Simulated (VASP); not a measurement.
# Li3Au (R-3m) in VASP: single point with PBEsol

Aim: the single point of Li3Au with PBEsol.

Program: VASP 6.6.1. These are calculated values, not measurements. Logs are shortened: lines on timing, memory, paths and dates and some standing lists are left out, and cuts for length are marked.

## 1. The cell of the first run

Symmetry: R-3m, No. 166, trigonal system. The conventional cell has a = 4.569 Å, b = 4.569 Å, c = 9.882 Å, α = 90.00°, β = 90.00°, γ = 120.00°. Within 3.2 Å of Li (site symmetry 3m) lie 4 Au at 2.39 to 2.79 Å and 10 Li at 2.55 to 3.19 Å. Li (site symmetry -3m) has 8 Li at 2.55 to 2.74 Å and 6 Au at 3.11 Å within 3.4 Å. Au (site symmetry -3m) has 14 Li at 2.39 to 3.11 Å within 3.2 Å.

## 2. Single point, PBEsol (strained and its atoms moved)

File INCAR:

```
SYSTEM = Li3Au
  PREC = Accurate
  ENCUT = 520
  EDIFF = 1E-7
  ISMEAR = 0
  SIGMA = 0.1
  LREAL = .False.
  LASPH = .True.
  NELM = 60
  ALGO = Fast
  ISIF = 2
  LWAVE = .False.
  LCHARG = .False.
  GGA = PS
  NBANDS = 18
```

File KPOINTS:

```
regular mesh
0
Gamma
  12 12 12
  0 0 0
```

File POSCAR:

```
Li3Au
1.0
    0.0000000000      3.2306887900      3.2306887900
    3.2306887900      0.0000000000      3.2306887900
    2.9786087900      2.9786087900      0.2520800000
Li Au
3 1
Direct
    0.2422263099      0.2422263099      0.2733210702
    0.7577736901      0.7577736901      0.7266789298
    0.5000000000      0.5000000000      0.5000000000
    0.0000000000      0.0000000000      0.0000000000
```

Potentials or basis: VASP PAW PBE potentials, release 64 (Li_sv, Au).

Run with:

```console
$ cat potpaw_PBE.64/Li_sv/POTCAR potpaw_PBE.64/Au/POTCAR > POTCAR
$ mpirun -np 1 vasp_std > vasp.out
```

OUTCAR:

```text
SYSTEM = Li3Au
   PREC = Accurate
   ENCUT = 520
   EDIFF = 1E-7
   ISMEAR = 0
   LREAL = .False.
   LASPH = .True.
   NELM = 60
   ISIF = 2
   GGA = PS

 ion  position               nearest neighbor table
   1  0.242  0.242  0.273-   4 2.39   3 2.55   4 2.79   4 2.79   4 2.79
   2  0.758  0.758  0.727-   4 2.39   3 2.55   4 2.79   4 2.79   4 2.79
   3  0.500  0.500  0.500-   1 2.55   2 2.55
   4  0.000  0.000  0.000-   2 2.39   1 2.39   2 2.79   1 2.79   2 2.79   2 2.79   1 2.79   1 2.79

  LATTYP: Found a trigonal (rhomboedric) cell.
 ALAT       =     4.2199247593
 COS(alpha) =     0.4138877016

  Lattice vectors:

 A1 = (   2.9786087900,  -0.2520800000,  -2.9786087900)
 A2 = (  -0.2520800000,   2.9786087900,  -2.9786087900)
 A3 = (   2.9786087900,   2.9786087900,   0.2520800000)

Analysis of symmetry for initial positions (statically):
=====================================================================
 Subroutine PRICEL returns:
 Original cell was already a primitive cell.

 Routine SETGRP: Setting up the symmetry group for a
 trigonal (rhombohedral) supercell.

 Subroutine GETGRP returns: Found 12 space group operations
 (whereof 12 operations were pure point group operations)
 out of a pool of 12 trial point group operations.

The static configuration has the point symmetry D_3d.

Analysis of symmetry for dynamics (positions and initial velocities):
=====================================================================
 Subroutine PRICEL returns:
 Original cell was already a primitive cell.

 Routine SETGRP: Setting up the symmetry group for a
 trigonal (rhombohedral) supercell.

 Subroutine GETGRP returns: Found 12 space group operations
 (whereof 12 operations were pure point group operations)
 out of a pool of 12 trial point group operations.

The dynamic configuration has the point symmetry D_3d.

 Subroutine INISYM returns: Found 12 space group operations
 (whereof 12 operations are pure point group operations),
 and found     1 'primitive' translations

----------------------------------------------------------------------------------------

                                     Primitive cell

  volume of cell :      59.5465

  direct lattice vectors                    reciprocal lattice vectors
     0.000000000  3.230688790  3.230688790    -0.161604042  0.147927474  0.161604042
     3.230688790  0.000000000  3.230688790     0.147927474 -0.161604042  0.161604042
     2.978608790  2.978608790  0.252080000     0.175280611  0.175280611 -0.175280611

  length of vectors
     4.568883903  4.568883903  4.219924759     0.272239363  0.272239363  0.303594924

  position of ions in fractional coordinates (direct lattice)
     0.242226310  0.242226310  0.273321070
     0.757773690  0.757773690  0.726678930
     0.500000000  0.500000000  0.500000000
     0.000000000  0.000000000  0.000000000

  ion indices of the primitive-cell ions
   primitive index   ion index
                 1           1
                 2           2
                 3           3
                 4           4

----------------------------------------------------------------------------------------

 KPOINTS: regular mesh

Automatic generation of k-mesh.
 Grid dimensions read from file:
 generate k-points for:   12   12   12

 Generating k-lattice:

  Cartesian coordinates                     Fractional coordinates (reciprocal lattice)
    -0.013467004  0.012327289  0.013467004     0.083333333  0.000000000 -0.000000000
     0.012327289 -0.013467004  0.013467004     0.000000000  0.083333333 -0.000000000
     0.014606718  0.014606718 -0.014606718     0.000000000  0.000000000  0.083333333

  Length of vectors
     0.022686614  0.022686614  0.025299577

  Shift w.r.t. Gamma in fractional coordinates (k-lattice)
     0.000000000  0.000000000  0.000000000

 Subroutine IBZKPT returns following result:
 ===========================================

 Found    189 irreducible k-points:

 Following reciprocal coordinates:
            Coordinates               Weight
  0.000000  0.000000  0.000000      1.000000
  0.083333  0.000000  0.000000      6.000000
  0.166667  0.000000 -0.000000      6.000000
  0.250000  0.000000  0.000000      6.000000
  0.333333  0.000000  0.000000      6.000000
  0.416667  0.000000  0.000000      6.000000
[... 16 lines left out ...]
  0.500000  0.166667  0.000000     12.000000
 -0.416667  0.166667 -0.000000     12.000000
 [... further k-points ...]
   k-points           NKPTS =    189   k-points in BZ     NKDIM =    189   number of bands    NBANDS=     18
   number of dos      NEDOS =    301   number of ions     NIONS =      4
   total plane-waves  NPLWV =  41472
   dimension x,y,z NGX =    36 NGY =   36 NGZ =   32
   dimension x,y,z NGXF=    72 NGYF=   72 NGZF=   64
   ions per type =               3   1
   NGX,Y,Z   is equivalent  to a cutoff of  13.10, 13.10, 12.61 a.u.
   NGXF,Y,Z  is equivalent  to a cutoff of  26.20, 26.20, 25.21 a.u.
 SYSTEM =  Li3Au
   PREC   = accura    normal or accurate (medium, high low for compatibility)
   ISTART =      0    job   : 0-new  1-cont  2-samecut
   ICHARG =      2    charge: 1-file 2-atom 10-const
   ISPIN  =      1    spin polarized calculation?
   LNONCOLLINEAR =      F non collinear calculations
   LSORBIT =      F    spin-orbit coupling
   LASPH  =      T    aspherical Exc in radial PAW
   ENCUT  =  520.0 eV  38.22 Ry    6.18 a.u.   8.50  8.50  7.85*2*pi/ulx,y,z
   NELM   =     60;   NELMIN=  2; NELMDL= -5     # of ELM steps
   EDIFF  = 0.1E-06   stopping-criterion for ELM
   LREAL  =      F    real-space projection
   EDIFFG = 0.1E-05   stopping-criterion for IOM
   NSW    =      0    number of steps for IOM
   IBRION =     -1    ionic relax: 0-MD 1-quasi-New 2-CG
   NFREE  =      0    steps in history (QN), initial steepest desc. (CG)
   ISIF   =      2    stress and relaxation
   ISYM   =      2    0-nonsym 1-usesym 2-fastsym
   POTIM  = 0.5000    time-step for ionic-motion
   TEBEG  =    0.0;   TEEND  =   0.0 temperature during run
   PSTRESS=    0.0 pullay stress
   NELECT =      20.0000    total number of electrons
   NUPDOWN=      -1.0000    fix difference up-down
   EMIN   =  10.00;   EMAX   =-10.00  energy-range for DOS
   EFERMI =   0.00;   METHOD = LEGACY
   ISMEAR =     0;   SIGMA  =   0.10  broadening in eV -4-tet -1-fermi 0-gaus
   EFERMI_NEDOS =   21; number of points for ismear=-14 and -15
   IALGO  =     68    algorithm
   IMIX   =      4    mixing-type and parameters
     AMIX     =   0.40;   BMIX     =  1.00
     AMIX_MAG =   1.60;   BMIX_MAG =  1.00
  volume/ion in A,a.u.               =      14.89       100.46
  Fermi-wavevector in a.u.,A,eV,Ry     =   1.137975  2.150461 17.619368  1.294987
  Thomas-Fermi vector in A             =   2.274680
   LORBIT       =      0    0 simple, 1 ext, 2 COOP (PROOUT), +10 PAW based schemes
   GGA     = PS    functional components
   LHFCALC =     F    Hartree Fock is set to
   AEXX    =    0.0000 exact exchange contribution
   IVDW    =     0    specifies the selected vdW correction
   LEPSILON=     F    determine dielectric tensor
   LRPA    =     F    only Hartree local field effects (RPA)
 non-spin polarized calculation
 RMM-DIIS sequential band-by-band and
 Gauss-broadening in eV      SIGMA  =   0.10
  energy-cutoff  :      520.00
  volume of cell :       59.55
 maximum number of plane-waves:      1627
 NGX is ok and might be reduce to    36
   NGX = 17   NGY = 17   NGZ = 15

 number of electron      20.0000002 magnetization

 Free energy of the ion-electron system (eV)
  ---------------------------------------------------
  ext. energy  EPLUGINS =         0.00000000
  ---------------------------------------------------
  free energy    TOTEN  =       -11.13533134 eV

  energy without entropy =      -11.12910160  energy(sigma->0) =      -11.13221647

 E-fermi :   3.8154     XC(G=0):  -9.3725

 val. band max:        3.8082908076   @ k =   0.5000   0.3333   0.0000
 cond. band min:       3.8416713595   @ k =  -0.3333  -0.3333   0.0833
 fundamental gap:      0.0333805519
 Fermi energy:         3.8153947960

 k-point     1 :       0.0000    0.0000    0.0000
  band No.  band energies     occupation
      1     -41.8617      2.00000
      2     -41.2880      2.00000
      3     -41.2711      2.00000
      4      -2.2773      2.00000
      5      -0.8527      2.00000
      6      -0.8297      2.00000
[... 10 lines left out ...]
     17      11.1483      0.00000
     18      11.1483      0.00000

 k-point     2 :       0.0833    0.0000    0.0000
  band No.  band energies     occupation
      1     -41.8616      2.00000
      2     -41.2877      2.00000
      3     -41.2713      2.00000
      4      -2.2188      2.00000
      5      -0.8422      2.00000
      6      -0.8258      2.00000
[... 10 lines left out ...]
     17      10.9244      0.00000
     18      11.5231      0.00000

 k-point     3 :       0.1667    0.0000   -0.0000
  band No.  band energies     occupation
      1     -41.8612      2.00000
      2     -41.2870      2.00000
      3     -41.2722      2.00000
      4      -2.0520      2.00000
      5      -0.8211      2.00000
      6      -0.8152      2.00000
[... 10 lines left out ...]
     17      10.8468      0.00000
     18      12.3700      0.00000

 k-point     4 :       0.2500    0.0000    0.0000
  band No.  band energies     occupation
      1     -41.8607      2.00000
      2     -41.2859      2.00000
      3     -41.2736      2.00000
      4      -1.8120      2.00000
      5      -0.8286      2.00000
      6      -0.7676      2.00000
[... 10 lines left out ...]
     17      11.4109      0.00000
     18      13.0020      0.00000

 k-point     5 :       0.3333    0.0000    0.0000
  band No.  band energies     occupation
      1     -41.8603      2.00000
      2     -41.2844      2.00000
      3     -41.2754      2.00000
      4      -1.5781      2.00000
      5      -0.8503      2.00000
      6      -0.7213      2.00000
[... 10 lines left out ...]
     17      11.8528      0.00000
     18      13.5946      0.00000

 k-point     6 :       0.4167    0.0000    0.0000
  band No.  band energies     occupation
      1     -41.8599      2.00000
      2     -41.2828      2.00000
      3     -41.2771      2.00000
      4      -1.4364      2.00000
      5      -0.8728      2.00000
      6      -0.7006      2.00000
[... 10 lines left out ...]
     17      12.8278      0.00000
     18      14.3236      0.00000

 k-point     7 :       0.5000    0.0000    0.0000
  band No.  band energies     occupation
      1     -41.8598      2.00000
      2     -41.2818      2.00000
      3     -41.2781      2.00000
      4      -1.3944      2.00000
      5      -0.8821      2.00000
      6      -0.6962      2.00000
[... 10 lines left out ...]
     17      13.4978      0.00000
     18      14.9130      0.00000

 k-point     8 :       0.0833    0.0833    0.0000
  band No.  band energies     occupation
      1     -41.8615      2.00000
      2     -41.2877      2.00000
      3     -41.2714      2.00000
      4      -2.1925      2.00000
      5      -0.8433      2.00000
      6      -0.8166      2.00000
[... 10 lines left out ...]
     17      11.2099      0.00000
     18      11.4372      0.00000
[... 229 lines left out ...]
     17      12.1093      0.00000
     18      12.4064      0.00000

 k-point    20 :       0.2500    0.1667    0.0000
  band No.  band energies     occupation
      1     -41.8606      2.00000
      2     -41.2861      2.00000
      3     -41.2734      2.00000
      4      -1.7496      2.00000
      5      -0.8085      2.00000
      6      -0.7479      2.00000
[... 10 lines left out ...]
     17      12.2728      0.00000
     18      13.4951      0.00000

 k-point    21 :       0.3333    0.1667    0.0000
  band No.  band energies     occupation
      1     -41.8602      2.00000
      2     -41.2850      2.00000
      3     -41.2748      2.00000
      4      -1.5169      2.00000
      5      -0.7784      2.00000
      6      -0.7382      2.00000
[... 10 lines left out ...]
     17      12.5395      0.00000
     18      14.1454      0.00000

 k-point    22 :       0.4167    0.1667    0.0000
  band No.  band energies     occupation
      1     -41.8598      2.00000
      2     -41.2836      2.00000
      3     -41.2764      2.00000
      4      -1.3350      2.00000
      5      -0.8020      2.00000
      6      -0.6635      2.00000
[... 10 lines left out ...]
     17      12.8691      0.00000
     18      14.6169      0.00000

 k-point    23 :       0.5000    0.1667    0.0000
  band No.  band energies     occupation
      1     -41.8596      2.00000
      2     -41.2821      2.00000
      3     -41.2781      2.00000
      4      -1.2462      2.00000
      5      -0.8242      2.00000
      6      -0.6243      2.00000
[... 10 lines left out ...]
     17      13.2882      0.00000
     18      14.5585      0.00000

 k-point    24 :      -0.4167    0.1667   -0.0000
  band No.  band energies     occupation
      1     -41.8596      2.00000
      2     -41.2815      2.00000
      3     -41.2786      2.00000
      4      -1.2309      2.00000
      5      -0.8297      2.00000
      6      -0.6194      2.00000
[... 10 lines left out ...]
     17      13.4872      0.00000
     18      14.0365      0.00000

 [... further k-points ...]
[... 5 lines left out ...]
  --------------------------------------------------------------------------------------
  -------------------------------------------------------------------------------------
  Total        0.4006878      0.4006878      0.4006878      1.2151753     -1.2151753     -1.2151753
  in kB       10.7810319     10.7810319     10.7810319     32.6958880    -32.6958880    -32.6958880
  external PRESSURE =      10.7810319 kB  Pullay stress =       0.0000000 kB

 VOLUME and BASIS-vectors are now :
 -----------------------------------------------------------------------------
  energy-cutoff  :      520.00
  volume of cell :       59.55
      direct lattice vectors                 reciprocal lattice vectors
     0.000000000  3.230688790  3.230688790    -0.161604042  0.147927474  0.161604042
     3.230688790  0.000000000  3.230688790     0.147927474 -0.161604042  0.161604042
     2.978608790  2.978608790  0.252080000     0.175280611  0.175280611 -0.175280611

 POSITION                                       TOTAL-FORCE (eV/Angst)
 -----------------------------------------------------------------------------------
      1.59667      1.59667      1.63401        -0.272733     -0.272733      0.272733
      4.61262      4.61262      5.07944         0.272733      0.272733     -0.272733
      3.10465      3.10465      3.35673         0.000000     -0.000000      0.000000
      0.00000      0.00000      0.00000        -0.000000      0.000000      0.000000
 -----------------------------------------------------------------------------------
    total drift:                               -0.000000      0.000000      0.000000

  FREE ENERGIE OF THE ION-ELECTRON SYSTEM (eV)
  ---------------------------------------------------
  free  energy   TOTEN  =       -11.1353313388 eV

  energy  without entropy=      -11.1291016024  energy(sigma->0) =      -11.13221647
```

Wall time 6 min (1 thread of Intel Xeon Platinum 8259CL at 2.50GHz (Skylake/Cascade Lake), shared host); peak memory 0.33 GiB.

Results:

* Free energy: -11.1353 eV
* Largest force: 0.472 eV/Å
* Band gap on the k mesh: zero (bands 10 and 11 overlap by 4.39 eV)

Forces in eV/Å, atoms in the order of the input:
```
Li  -0.273 -0.273  0.273
Li   0.273  0.273 -0.273
Li   0.000  0.000  0.000
Au   0.000  0.000  0.000
```

Caveat: the cell differs from its parent crystal (strained and its atoms moved); the cutoff is under 1.25 times the usual one of these potentials, so pressure, stress and relaxed cells hold a basis-set (Pulay) error; the PAW data sets were made with another functional, which shifts forces and pressure a little; spin-orbit coupling is left out, which moves the levels of the heavy elements.

The gap in the log of VASP goes by the Fermi energy; the results here count the filled bands.